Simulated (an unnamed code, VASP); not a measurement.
# Cross-check of InP between VASP and the unnamed code, part 2 of 2

Wanted: the spread between two codes on one cell, functional and k mesh. Of the first pair: The structure shown is the start of the unnamed-code relaxation below; VASP solves that cell, so the two are compared at the walk's first step.

VASP 6.6.1 and the unnamed code.

So far. Step 3 (VASP: single point, PBE, start cell, pair 1): The run ends at a pressure of -1.13 GPa, with forces up to 0.054 eV/Å.

## (6) VASP: single point, PBE, cell relaxed in part, pair 2 (continued)

Level of this step: PBE; plane waves and PAW (P, In_d) (VASP).

Numbers of over 12 decimals in the logs are rounded to 6 here.

Parts of OUTCAR (step 6):

```text
  Total       -0.4123611     -0.4123611     -0.0210663     -0.3967613      0.0000000      0.0000000
  in kB      -12.3173155    -12.3173155     -0.6292550    -11.8513467      0.0000000      0.0000000
  external PRESSURE =      -8.4212953 kB  Pullay stress =       0.0000000 kB

 POSITION                                       TOTAL-FORCE (eV/Angst)
 -----------------------------------------------------------------------------------
      4.60388      4.60388      4.41313        -0.000000     -0.000000     -0.001774
      3.06926      3.06926      5.85217         0.000000      0.000000      0.001774
 -----------------------------------------------------------------------------------
    total drift:                               -0.000000     -0.000000      0.000053

  FREE ENERGIE OF THE ION-ELECTRON SYSTEM (eV)
  ---------------------------------------------------
  free  energy   TOTEN  =        -8.3967840589 eV

  energy  without entropy=       -8.3967840589  energy(sigma->0) =       -8.39678406

[... 1 part as in an earlier step ...]

[... 2 further parts left out ...]
[key lines of the parts left out:]
E-fermi :   4.7303
```

The run ends at a pressure of -0.84 GPa, with forces up to 0.0018 eV/Å.

## (7) Differences

What differs besides the data sets and the points named for the pairs above, as far as they apply: the cutoff is 420 eV in the unnamed code and 500 eV in VASP; the unnamed code's pressure holds a Pulay correction, VASP's none. Total energies have different zeros and are not compared.

Compared:

| quantity | unnamed code | VASP | difference |
| --- | --- | --- | --- |
| pressure (GPa) | -0.79 | -0.84 | +0.06 |
| gap on the k mesh (eV) | 0.287 | 0.286 | +0.001 |

A gap on the mesh is an upper bound, since the band edges may lie between its points.

## (8) the unnamed code: relaxation, PBE

This run makes the geometry at which the two programs are then compared. The cell compared in this pair holds 53.86 Å³, against 53.64 Å³ for the pair before.

The structure compared here is the end of the unnamed-code relaxation.

Contents of input.yaml:

```yaml
crystal:
  lattice:
    - [0.0599072774, 3.039146959, 2.9329433918]
    - [3.039146959, 0.0599072774, 2.9329433918]
    - [3.0990542363, 3.0990542363, -1.0e-10]
  atoms:
    - { symbol: P, position: [0.7523386452, 0.7523386452, 0.7476613548] }
    - { symbol: In, position: [-0.0023386452, -0.0023386452, 0.0023386452] }
  conventional_axes: [[0, 0, 1], [1, -1, 0], [1, 1, -1]]
kpoints:
  mp_grid: { grid: [20, 20, 20] }
hamiltonian:
  xc: pbe
  pseudopotentials: { kind: paw, paw: { folder: soft_1 } }
scf:
  occupations: { method: gaussian, width: 0.02 }
output:
  forces: true
  stress: true
  eigenvalues: true
relax:
  adjacent_minimum: "off"
  f_tol: 0.001
  max_steps: 60
  cell: { stress_tol: 0.01, fix: [a, angles] }
```

On the command line:

```console
$ dft run input.yaml --threads 4 --pin off --max-ram 10240MiB --backend cpu --events-out ev --progress --plain --runs-dir out
```

The program printed:

```text
[...]
Crystal: 2 atoms, lattice volume = 54.159 Å³
Basis set: ecut = 420 eV, 1037 PW (Γ), exchange–correlation on 60×60×60 points (8 copies of the dense FFT grid, shifted against one another)
Bands: 13, of which v1, the nominal top of the filled ones, is band 9 counted from 1 (8 counted from 0)
Symmetry: 4 space group operations
[...]
k-points: 1166 of 8000 (time reversal used)
[...]
--- Relaxed structure (3 steps of the walk, 3 accepted, 1 SCFs on fresh bases) ---
[...]
cell:  # Å, volume = 53.8610 Å³
    - [0.059830, 3.039225, 2.916668]
    - [3.039225, 0.059830, 2.916668]
    - [3.0990542363, 3.0990542363, -1.028317479811326e-10]
  atoms:
    - { symbol: P, position: [0.753079, 0.753079, 0.746921] }
    - { symbol: In, position: [-0.00307904, -0.00307904, 0.00307904] }
[key lines of the parts left out:]
SCF converged after 7 iterations
Free energy (F): -6354.056368 eV
Fermi energy:    6.406591 eV
P = ⅓ Tr σ = -1.0266 GPa (-10.266 kbar)
```

Wall time 97 s (4 threads of Arm Neoverse V1, shared host); peak memory 1.3 GiB.

## (9) VASP: single point, PBE, cell relaxed in part, pair 3

The same cell, functional, mesh and smearing now go to VASP, with its own data sets.

Contents of INCAR:

```
SYSTEM = InP
PREC = Accurate
ENCUT = 500
EDIFF = 1E-06
NELM = 120
ISMEAR = 0
SIGMA = 0.02
LREAL = .FALSE.
ALGO = Normal
GGA = PE
NBANDS = 15
LORBIT = 11
LWAVE = .FALSE.
LCHARG = .FALSE.
ISIF = 2
LASPH = .TRUE.
GGA_COMPAT = .FALSE.
EFERMI = MIDGAP
KPAR = 2
```

Contents of POSCAR:

```
InP
1.0
    0.0598295799      3.0392246565      2.9166675878
    3.0392246565      0.0598295799      2.9166675878
    3.0990542363      3.0990542363     -0.0000000001
P In
1 1
Direct
    0.7530790423      0.7530790423      0.7469209577
    0.9969209577      0.9969209577      0.0030790423
```

Contents of KPOINTS:

```
Automatic mesh
0
Gamma
20 20 20
0 0 0
```

PAW data sets: P and In_d (PBE family, release 64).

On the command line:

```console
$ mpirun -np 2 vasp_std
```

The program printed:

```text
[... set-up lines as in an earlier step ...]
 entering main loop
       N       E                     dE             d eps       ncg     rms          rms(c)
DAV:   1     0.111326545021E+03    0.11133E+03   -0.82582E+03 35165   0.127E+03
DAV:   2    -0.966679264375E+00   -0.11229E+03   -0.10788E+03 38004   0.302E+02
DAV:   3    -0.856946274051E+01   -0.76028E+01   -0.75592E+01 45697   0.792E+01
DAV:   4    -0.877421294188E+01   -0.20475E+00   -0.20467E+00 44544   0.144E+01
[...]
DAV:  11    -0.838794057684E+01   -0.71677E-04   -0.73890E-05 42078   0.646E-02    0.166E-02
DAV:  12    -0.838794467201E+01   -0.40952E-05   -0.13440E-05 48105   0.537E-02    0.135E-02
DAV:  13    -0.838794510296E+01   -0.43095E-06   -0.10510E-06 32066   0.706E-03
   1 F= -.83879451E+01 E0= -.83879451E+01  d E =-.146040E-22
```

OUTCAR, selected parts (step 9):

```text
  Total       -0.5343520     -0.5343520     -0.0210543     -0.5195328      0.0000000      0.0000000
  in kB      -15.8951215    -15.8951215     -0.6262933    -15.4542997      0.0000000      0.0000000
  external PRESSURE =     -10.8055121 kB  Pullay stress =       0.0000000 kB

 POSITION                                       TOTAL-FORCE (eV/Angst)
 -----------------------------------------------------------------------------------
      4.64858      4.64858      4.39296        -0.000000     -0.000000     -0.002430
      3.09905      3.09905      5.81537         0.000000      0.000000      0.002430
 -----------------------------------------------------------------------------------
    total drift:                               -0.000000     -0.000000      0.000193

  FREE ENERGIE OF THE ION-ELECTRON SYSTEM (eV)
  ---------------------------------------------------
  free  energy   TOTEN  =        -8.3879451030 eV

  energy  without entropy=       -8.3879451030  energy(sigma->0) =       -8.38794510

[... 1 part as in an earlier step ...]

[... 2 further parts left out ...]
[key lines of the parts left out:]
E-fermi :   4.6815
```

The run ends at a pressure of -1.08 GPa, with forces up to 0.0024 eV/Å.

## (10) Side by side

The two programs side by side:

| quantity | unnamed code | VASP | difference |
| --- | --- | --- | --- |
| pressure (GPa) | -1.03 | -1.08 | +0.05 |
| gap on the k mesh (eV) | 0.253 | 0.252 | +0.001 |

A gap on the mesh is an upper bound, since the band edges may lie between its points.

## (11) What came out

```json
{
 "r.m.s. force difference (single point, PBE, start cell, pair 1)": "0.92 meV/Å",
 "difference in gap on the k mesh (single point, PBE, cell relaxed in part, pair 2)": "0.0014 eV",
 "difference in gap on the k mesh (single point, PBE, cell relaxed in part, pair 3)": "8.7e-4 eV"
}
```

**Reading.** The r.m.s. force difference is 0.92 meV/Å (single point, PBE, start cell, pair 1), within the 12 meV/Å picked in this series as the mark of a large difference. 1 further pair of this series is not shown here. How closely two codes agree says nothing of how well the functional describes the real material.

[Lines on the potential files, build, host, timing and source positions are cut from VASP's logs without a mark.]

[Logs are printed without paths, hosts, clocks, repeated set-up lines and the standing remarks that a program may print on its own settings, such as how far it seeks lower states.]

[Hosts, paths, dates, database ids (printed as entryN), source tags and the programs' standing remarks are cut or masked in the printed files.]

[VASP runs that did not converge can be left out without a line of their own.]
